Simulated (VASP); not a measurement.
# LuPt3 (Pm-3m) in VASP: a series of runs

The runs below take LuPt3 through single point, with r2SCAN.

All numbers are computed with VASP 6.6.1; they aren't measurements. Logs are shortened: lines on timing, memory, paths and dates and some standing lists are left out, and cuts for length are marked.

## Step 1: The cell of the first run

Symmetry: Pm-3m, No. 221, cubic system. Conventional cell: a = 4.053 Å, b = 4.053 Å, c = 4.053 Å, α = 90.00°, β = 90.00°, γ = 90.00°. Lu (site symmetry m-3m) has 12 Pt at 2.87 Å within 3.8 Å. Within 3.8 Å of Pt (site symmetry 4/mmm) lie 4 Lu at 2.87 Å and 8 Pt at 2.87 Å.

## Step 2: Single point, r2SCAN

POSCAR

```
LuPt3
1.0
    4.0534289957      0.0000000000      0.0000000000
    0.0000000000      4.0534289957      0.0000000000
    0.0000000000      0.0000000000      4.0534289957
Lu Pt
1 3
Direct
    0.0000000000      0.0000000000      0.0000000000
    0.0000000000      0.5000000000      0.5000000000
    0.5000000000      0.0000000000      0.5000000000
    0.5000000000      0.5000000000      0.0000000000
```

INCAR.step1

```
ALGO = Normal
EDIFF = 1E-4
ENCUT = 520
GGA = PE
ISMEAR = -1
LASPH = True
LCHARG = False
LREAL = False
LWAVE = True
NBANDS = 36
NELM = 100
PREC = Accurate
SIGMA = 0.1
```

INCAR.step2

```
ALGO = Normal
EDIFF = 1E-6
ENCUT = 520
ISIF = 2
ISMEAR = -1
ISTART = 1
LASPH = True
LCHARG = False
LMIXTAU = True
LREAL = False
LWAVE = False
METAGGA = R2SCAN
NBANDS = 36
NELM = 100
PREC = Accurate
SIGMA = 0.1
```

KPOINTS

```
k-points
0
Gamma
  8 8 8
```

Potentials or basis: VASP PAW PBE potentials, release 64 (Lu, Pt).

The run is started by

```
cat potpaw_PBE.64/Lu/POTCAR potpaw_PBE.64/Pt/POTCAR > POTCAR
cp INCAR.step1 INCAR
mpirun -np 1 vasp_std > vasp.out
cp INCAR.step2 INCAR
mpirun -np 1 vasp_std > vasp.out
```

OUTCAR:

```text
EDIFF = 1E-6
   ENCUT = 520
   ISIF = 2
   ISMEAR = -1
   ISTART = 1
   LASPH = True
   LREAL = False
   METAGGA = R2SCAN
   NELM = 100
   PREC = Accurate

 ion  position               nearest neighbor table
   1  0.000  0.000  0.000-   2 2.87   3 2.87   4 2.87   2 2.87   3 2.87   2 2.87   4 2.87   2 2.87
                             3 2.87   4 2.87   3 2.87   4 2.87
   2  0.000  0.500  0.500-   1 2.87   3 2.87   4 2.87   1 2.87   4 2.87   1 2.87   3 2.87   1 2.87
                             3 2.87   4 2.87   4 2.87   3 2.87
   3  0.500  0.000  0.500-   1 2.87   2 2.87   4 2.87   1 2.87   4 2.87   2 2.87   4 2.87   4 2.87
                             1 2.87   2 2.87   1 2.87   2 2.87
   4  0.500  0.500  0.000-   1 2.87   2 2.87   3 2.87   2 2.87   3 2.87   1 2.87   3 2.87   3 2.87
                             1 2.87   2 2.87   2 2.87   1 2.87

  LATTYP: Found a simple cubic cell.
 ALAT       =     4.0534289957

  Lattice vectors:

 A1 = (   4.0534289957,   0.0000000000,   0.0000000000)
 A2 = (   0.0000000000,   4.0534289957,   0.0000000000)
 A3 = (   0.0000000000,   0.0000000000,   4.0534289957)

Analysis of symmetry for initial positions (statically):
=====================================================================
 Subroutine PRICEL returns:
 Original cell was already a primitive cell.

 Routine SETGRP: Setting up the symmetry group for a
 simple cubic supercell.

 Subroutine GETGRP returns: Found 48 space group operations
 (whereof 48 operations were pure point group operations)
 out of a pool of 48 trial point group operations.

The static configuration has the point symmetry O_h .

Analysis of symmetry for dynamics (positions and initial velocities):
=====================================================================
 Subroutine PRICEL returns:
 Original cell was already a primitive cell.

 Routine SETGRP: Setting up the symmetry group for a
 simple cubic supercell.

 Subroutine GETGRP returns: Found 48 space group operations
 (whereof 48 operations were pure point group operations)
 out of a pool of 48 trial point group operations.

The dynamic configuration has the point symmetry O_h .

 Subroutine INISYM returns: Found 48 space group operations
 (whereof 48 operations are pure point group operations),
 and found     1 'primitive' translations

----------------------------------------------------------------------------------------

                                     Primitive cell

  volume of cell :      66.5990

  direct lattice vectors                    reciprocal lattice vectors
     4.053428996  0.000000000  0.000000000     0.246704704  0.000000000  0.000000000
     0.000000000  4.053428996  0.000000000     0.000000000  0.246704704  0.000000000
     0.000000000  0.000000000  4.053428996     0.000000000  0.000000000  0.246704704

  length of vectors
     4.053428996  4.053428996  4.053428996     0.246704704  0.246704704  0.246704704

  position of ions in fractional coordinates (direct lattice)
     0.000000000  0.000000000  0.000000000
     0.000000000  0.500000000  0.500000000
     0.500000000  0.000000000  0.500000000
     0.500000000  0.500000000  0.000000000

  ion indices of the primitive-cell ions
   primitive index   ion index
                 1           1
                 2           2
                 3           3
                 4           4

----------------------------------------------------------------------------------------

 KPOINTS: k-points

Automatic generation of k-mesh.
 Grid dimensions read from file:
 generate k-points for:    8    8    8

 Generating k-lattice:

  Cartesian coordinates                     Fractional coordinates (reciprocal lattice)
     0.030838088  0.000000000  0.000000000     0.125000000  0.000000000  0.000000000
     0.000000000  0.030838088  0.000000000     0.000000000  0.125000000  0.000000000
     0.000000000  0.000000000  0.030838088     0.000000000  0.000000000  0.125000000

  Length of vectors
     0.030838088  0.030838088  0.030838088

  Shift w.r.t. Gamma in fractional coordinates (k-lattice)
     0.000000000  0.000000000  0.000000000

 Subroutine IBZKPT returns following result:
 ===========================================

 Found     35 irreducible k-points:

 Following reciprocal coordinates:
            Coordinates               Weight
  0.000000  0.000000  0.000000      1.000000
  0.125000  0.000000  0.000000      6.000000
  0.250000  0.000000  0.000000      6.000000
  0.375000  0.000000  0.000000      6.000000
  0.500000  0.000000  0.000000      3.000000
  0.125000  0.125000  0.000000     12.000000
[... 16 lines left out ...]
  0.375000  0.375000  0.125000     24.000000
  0.500000  0.375000  0.125000     24.000000
 [... further k-points ...]
   k-points           NKPTS =     35   k-points in BZ     NKDIM =     35   number of bands    NBANDS=     36
   number of dos      NEDOS =    301   number of ions     NIONS =      4
   total plane-waves  NPLWV =  27000
   dimension x,y,z NGX =    30 NGY =   30 NGZ =   30
   dimension x,y,z NGXF=    60 NGYF=   60 NGZF=   60
   ions per type =               1   3
   NGX,Y,Z   is equivalent  to a cutoff of  12.30, 12.30, 12.30 a.u.
   NGXF,Y,Z  is equivalent  to a cutoff of  24.61, 24.61, 24.61 a.u.
 SYSTEM =  unknown system
   PREC   = accura    normal or accurate (medium, high low for compatibility)
   ISTART =      1    job   : 0-new  1-cont  2-samecut
   ICHARG =      0    charge: 1-file 2-atom 10-const
   ISPIN  =      1    spin polarized calculation?
   LNONCOLLINEAR =      F non collinear calculations
   LSORBIT =      F    spin-orbit coupling
   LASPH  =      T    aspherical Exc in radial PAW
   ENCUT  =  520.0 eV  38.22 Ry    6.18 a.u.   7.54  7.54  7.54*2*pi/ulx,y,z
   NELM   =    100;   NELMIN=  2; NELMDL=  0     # of ELM steps
   EDIFF  = 0.1E-05   stopping-criterion for ELM
   LREAL  =      F    real-space projection
   EDIFFG = 0.1E-04   stopping-criterion for IOM
   NSW    =      0    number of steps for IOM
   IBRION =     -1    ionic relax: 0-MD 1-quasi-New 2-CG
   NFREE  =      0    steps in history (QN), initial steepest desc. (CG)
   ISIF   =      2    stress and relaxation
   ISYM   =      2    0-nonsym 1-usesym 2-fastsym
   POTIM  = 0.5000    time-step for ionic-motion
   TEBEG  =    0.0;   TEEND  =   0.0 temperature during run
   PSTRESS=    0.0 pullay stress
   NELECT =      55.0000    total number of electrons
   NUPDOWN=      -1.0000    fix difference up-down
   EMIN   =  10.00;   EMAX   =-10.00  energy-range for DOS
   EFERMI =   0.00;   METHOD = LEGACY
   ISMEAR =    -1;   SIGMA  =   0.10  broadening in eV -4-tet -1-fermi 0-gaus
   EFERMI_NEDOS =   21; number of points for ismear=-14 and -15
   IALGO  =     38    algorithm
   IMIX   =      4    mixing-type and parameters
     AMIX     =   0.40;   BMIX     =  1.00
     AMIX_MAG =   1.60;   BMIX_MAG =  1.00
  volume/ion in A,a.u.               =      16.65       112.36
  Fermi-wavevector in a.u.,A,eV,Ry     =   1.535936  2.902498 32.097501  2.359100
  Thomas-Fermi vector in A             =   2.642655
   LORBIT       =      0    0 simple, 1 ext, 2 COOP (PROOUT), +10 PAW based schemes
   METAGGA = R2SCAN    functional components
   LHFCALC =     F    Hartree Fock is set to
   AEXX    =    0.0000 exact exchange contribution
   IVDW    =     0    specifies the selected vdW correction
   LEPSILON=     F    determine dielectric tensor
   LRPA    =     F    only Hartree local field effects (RPA)
 non-spin polarized calculation
  energy-cutoff  :      520.00
  volume of cell :       66.60
 maximum number of plane-waves:      1856
   NGX = 15   NGY = 15   NGZ = 15

 number of electron      55.0000023 magnetization

 Free energy of the ion-electron system (eV)
  ---------------------------------------------------
  ext. energy  EPLUGINS =         0.00000000
  ---------------------------------------------------
  free energy    TOTEN  =      -197.06409399 eV

  energy without entropy =     -196.97059047  energy(sigma->0) =     -197.01734223

 E-fermi :   8.1750     XC(G=0): -14.2256

 val. band max:        8.1733595941   @ k =   0.3750   0.3750   0.3750
 cond. band min:       8.2122027778   @ k =   0.5000   0.3750   0.3750
 fundamental gap:      0.0388431837
 Fermi energy:         8.1749719859

 k-point     1 :       0.0000    0.0000    0.0000
  band No.  band energies     occupation
      1     -48.6427      2.00000
      2     -18.7345      2.00000
      3     -18.7345      2.00000
      4     -18.7345      2.00000
      5      -0.9506      2.00000
      6       2.1119      2.00000
[... 28 lines left out ...]
     35      15.6745      0.00000
     36      19.1538      0.00000

 k-point     2 :       0.1250    0.0000    0.0000
  band No.  band energies     occupation
      1     -48.6424      2.00000
      2     -18.7490      2.00000
      3     -18.7363      2.00000
      4     -18.7363      2.00000
      5      -0.7334      2.00000
      6       2.1953      2.00000
[... 28 lines left out ...]
     35      15.6133      0.00000
     36      17.2094      0.00000

 k-point     3 :       0.2500    0.0000    0.0000
  band No.  band energies     occupation
      1     -48.6416      2.00000
      2     -18.7838      2.00000
      3     -18.7409      2.00000
      4     -18.7409      2.00000
      5      -0.1094      2.00000
      6       2.3801      2.00000
[... 28 lines left out ...]
     35      15.8538      0.00000
     36      15.8538      0.00000
[... 742 lines left out ...]
 k-point    23 :       0.3750    0.3750    0.1250
  band No.  band energies     occupation
      1     -48.6398      2.00000
      2     -18.8037      2.00000
      3     -18.7935      2.00000
      4     -18.7591      2.00000
      5       1.9724      2.00000
      6       3.0075      2.00000
[... 28 lines left out ...]
     35      15.7616      0.00000
     36      17.6141      0.00000

 k-point    24 :       0.5000    0.3750    0.1250
  band No.  band energies     occupation
      1     -48.6396      2.00000
      2     -18.8068      2.00000
      3     -18.7958      2.00000
      4     -18.7603      2.00000
      5       2.4049      2.00000
      6       2.6790      2.00000
[... 28 lines left out ...]
     35      15.6235      0.00000
     36      17.6018      0.00000

 [... further k-points ...]

------------------------ aborting loop because EDIFF is reached ----------------------------------------

  FORCE on cell =-STRESS in cart. coord.  units (eV):
  Direction    XX          YY          ZZ          XY          YZ          ZX
  --------------------------------------------------------------------------------------
  -------------------------------------------------------------------------------------
  Total        0.3527300      0.3527300      0.3527300      0.0000000      0.0000000     -0.0000000
  in kB        8.4856525      8.4856525      8.4856525      0.0000000      0.0000000     -0.0000000
  external PRESSURE =       8.4856525 kB  Pullay stress =       0.0000000 kB

 VOLUME and BASIS-vectors are now :
 -----------------------------------------------------------------------------
  energy-cutoff  :      520.00
  volume of cell :       66.60
      direct lattice vectors                 reciprocal lattice vectors
     4.053428996  0.000000000  0.000000000     0.246704704  0.000000000  0.000000000
     0.000000000  4.053428996  0.000000000     0.000000000  0.246704704  0.000000000
     0.000000000  0.000000000  4.053428996     0.000000000  0.000000000  0.246704704

 POSITION                                       TOTAL-FORCE (eV/Angst)
 -----------------------------------------------------------------------------------
      0.00000      0.00000      0.00000         0.000000      0.000000      0.000000
      0.00000      2.02671      2.02671         0.000000      0.000000      0.000000
      2.02671      0.00000      2.02671         0.000000      0.000000      0.000000
      2.02671      2.02671      0.00000         0.000000      0.000000      0.000000
 -----------------------------------------------------------------------------------
    total drift:                                0.000000      0.000000     -0.000000

  FREE ENERGIE OF THE ION-ELECTRON SYSTEM (eV)
  ---------------------------------------------------
  free  energy   TOTEN  =      -197.0640939890 eV

  energy  without entropy=     -196.9705904729  energy(sigma->0) =     -197.01734223
```

Run time: 9.5 min. Hardware: 1 thread of Intel Xeon 8259CL, shared host; peak memory 0.24 GiB.

What came out:

```yaml
Free_energy: -197.0641 eV
Pressure: 0.8 GPa
Band_gap_on_the_k_mesh: zero (an odd number of electrons rules out a gap without spin polarisation)
```

Levels at points of the mesh, in eV from the Fermi level:
```csv
k point,band 24,band 25,band 26,band 27,band 28,band 29,band 30,band 31,band 32,band 33
"(0.00, 0.00, 0.00)",-0.14,0.41,0.41,0.41,2.82,2.82,2.82,4.50,4.50,7.50
"(0.50, 0.00, 0.00)",-1.92,-1.90,-1.90,-0.89,0.41,2.66,2.66,3.94,4.72,6.51
"(0.50, 0.50, 0.00)",-2.30,-2.30,-1.64,-1.57,-1.14,1.89,1.89,3.76,3.76,5.29
"(0.50, 0.50, 0.50)",-0.06,-0.04,-0.04,-0.04,0.98,0.98,0.98,2.99,2.99,2.99
```

Caveat: the PAW data sets were made with another functional, which shifts forces and pressure a little; spin-orbit coupling is left out, which moves the levels of the heavy elements.

## Step 3: Single point, r2SCAN

POSCAR

```
LuPt3
1.0
    4.0534290000      0.0000000000      0.0000000000
    0.0000000000      4.0534290000      0.0000000000
    0.0000000000      0.0000000000      4.0534290000
Lu Pt
1 3
Direct
    0.0000000000      0.0000000000      0.0000000000
    0.0000000000      0.5000000000      0.5000000000
    0.5000000000      0.0000000000      0.5000000000
    0.5000000000      0.5000000000      0.0000000000
```

INCAR.step1

```
SYSTEM = LuPt3
PREC     = Accurate       ! precision mode
ENCUT    = 520            ! plane-wave cutoff, eV
ISMEAR   = -1             ! smearing method
SIGMA    = 0.1            ! smearing width, eV
LREAL    = .False.        ! projectors in reciprocal space
LASPH    = .True.         ! aspherical terms in the spheres
NELM     = 100            ! most SCF steps
NBANDS   = 36             ! bands
GGA      = PE             ! functional
ALGO     = Normal         ! electronic algorithm
EDIFF    = 1E-4           ! SCF threshold, eV
LWAVE    = .True.         ! write WAVECAR
LCHARG   = .False.        ! write CHGCAR
```

INCAR.step2

```
SYSTEM = LuPt3
PREC     = Accurate       ! precision mode
ENCUT    = 520            ! plane-wave cutoff, eV
EDIFF    = 1E-6           ! SCF threshold, eV
ISMEAR   = -1             ! smearing method
SIGMA    = 0.1            ! smearing width, eV
LREAL    = .False.        ! projectors in reciprocal space
LASPH    = .True.         ! aspherical terms in the spheres
NELM     = 100            ! most SCF steps
ALGO     = Normal         ! electronic algorithm
ISIF     = 2              ! what is computed and relaxed
LWAVE    = .False.        ! write WAVECAR
LCHARG   = .True.         ! write CHGCAR
METAGGA  = R2SCAN         ! meta-GGA
LMIXTAU  = .True.       
LELF     = .True.         ! ELF
LVHAR    = .True.       
NBANDS   = 36             ! bands
ISTART   = 1
```

KPOINTS

```
regular mesh
0
Gamma
  8 8 8
  0 0 0
```

Potentials or basis: VASP PAW PBE potentials, release 64 (Lu, Pt).

The run is started by

```
cat potpaw_PBE.64/Lu/POTCAR potpaw_PBE.64/Pt/POTCAR > POTCAR
cp INCAR.step1 INCAR
mpirun -np 1 vasp_std > vasp.out
cp INCAR.step2 INCAR
mpirun -np 1 vasp_std > vasp.out
```

It took 9.1 min on 1 thread of Intel Xeon 8259CL, shared host; peak memory 0.23 GiB.

The run converged. Its results:

```yaml
Free_energy: -197.0641 eV
Pressure: 0.8 GPa
Band_gap_on_the_k_mesh: zero (an odd number of electrons rules out a gap without spin polarisation)
```

Levels at points of the mesh, in eV from the Fermi level:
| k point | band 25 | band 26 | band 27 | band 28 | band 29 | band 30 | band 31 | band 32 |
| --- | --- | --- | --- | --- | --- | --- | --- | --- |
| (0.00, 0.00, 0.00) | 0.41 | 0.41 | 0.41 | 2.82 | 2.82 | 2.82 | 4.50 | 4.50 |
| (0.50, 0.00, 0.00) | -1.90 | -1.90 | -0.89 | 0.41 | 2.66 | 2.66 | 3.94 | 4.72 |
| (0.50, 0.50, 0.00) | -2.30 | -1.64 | -1.57 | -1.14 | 1.89 | 1.89 | 3.76 | 3.76 |
| (0.50, 0.50, 0.50) | -0.04 | -0.04 | -0.04 | 0.98 | 0.98 | 0.98 | 2.99 | 2.99 |

Caveat: the PAW data sets were made with another functional, which shifts forces and pressure a little; spin-orbit coupling is left out, which moves the levels of the heavy elements.

## Step 4: Single point, r2SCAN

This run uses another cell than the first one, of 16.98 Å³/atom.

POSCAR

```
LuPt3
1.0
    4.0802736800      0.0000000000      0.0000000000
    0.0000000000      4.0802736800      0.0000000000
    0.0000000000      0.0000000000      4.0802736800
Lu Pt
1 3
Direct
    0.0000000000      0.0000000000      0.0000000000
    0.0000000000      0.5000000000      0.5000000000
    0.5000000000      0.0000000000      0.5000000000
    0.5000000000      0.5000000000      0.0000000000
```

INCAR.step1

```
SYSTEM = LuPt3
PREC = Accurate
ENCUT = 520
ISMEAR = -1
SIGMA = 0.1
LREAL = .FALSE.
LASPH = .TRUE.
NELM = 60
NBANDS = 36
GGA = PE
ALGO = Normal
EDIFF = 1E-4
LWAVE = .TRUE.
LCHARG = .FALSE.
```

INCAR.step2

```
SYSTEM = LuPt3
PREC = Accurate
ENCUT = 520
EDIFF = 1E-7
ISMEAR = -1
SIGMA = 0.1
LREAL = .FALSE.
LASPH = .TRUE.
NELM = 60
ALGO = Normal
ISIF = 2
LWAVE = .FALSE.
LCHARG = .FALSE.
METAGGA = R2SCAN
LMIXTAU = .TRUE.
NBANDS = 36
ISTART = 1
```

KPOINTS

```
Automatic mesh
0
G
  8 8 8
  0 0 0
```

The run is started by

```
cat potpaw_PBE.64/Lu/POTCAR potpaw_PBE.64/Pt/POTCAR > POTCAR
cp INCAR.step1 INCAR
mpirun -np 1 vasp_std > vasp.out
cp INCAR.step2 INCAR
mpirun -np 1 vasp_std > vasp.out
```

Wall time 9.1 min (1 thread of Intel Xeon 8259CL, shared host); peak memory 0.23 GiB.

The run converged. Its results:

* Free energy: -197.0567 eV
* Pressure: -3.0 GPa
* Band gap on the k mesh: zero (an odd number of electrons rules out a gap without spin polarisation)

Levels at points of the mesh, in eV from the Fermi level:
```tsv
k point	band 24	band 25	band 26	band 27	band 28	band 29	band 30	band 31	band 32	band 33
(0.00, 0.00, 0.00)	-0.14	0.39	0.39	0.39	2.79	2.79	2.79	4.41	4.41	7.38
(0.50, 0.00, 0.00)	-1.87	-1.86	-1.86	-0.87	0.39	2.65	2.65	3.89	4.69	6.35
(0.50, 0.50, 0.00)	-2.25	-2.25	-1.61	-1.52	-1.08	1.83	1.83	3.74	3.74	5.25
(0.50, 0.50, 0.50)	-0.04	-0.04	-0.04	0.01	0.97	0.97	0.97	2.91	2.91	2.91
```

Caveat: the cell stands under tension; the PAW data sets were made with another functional, which shifts forces and pressure a little; spin-orbit coupling is left out, which moves the levels of the heavy elements.

[end of part 1 of 2]

The gap in the log of VASP goes by the Fermi energy; the results here count the filled bands.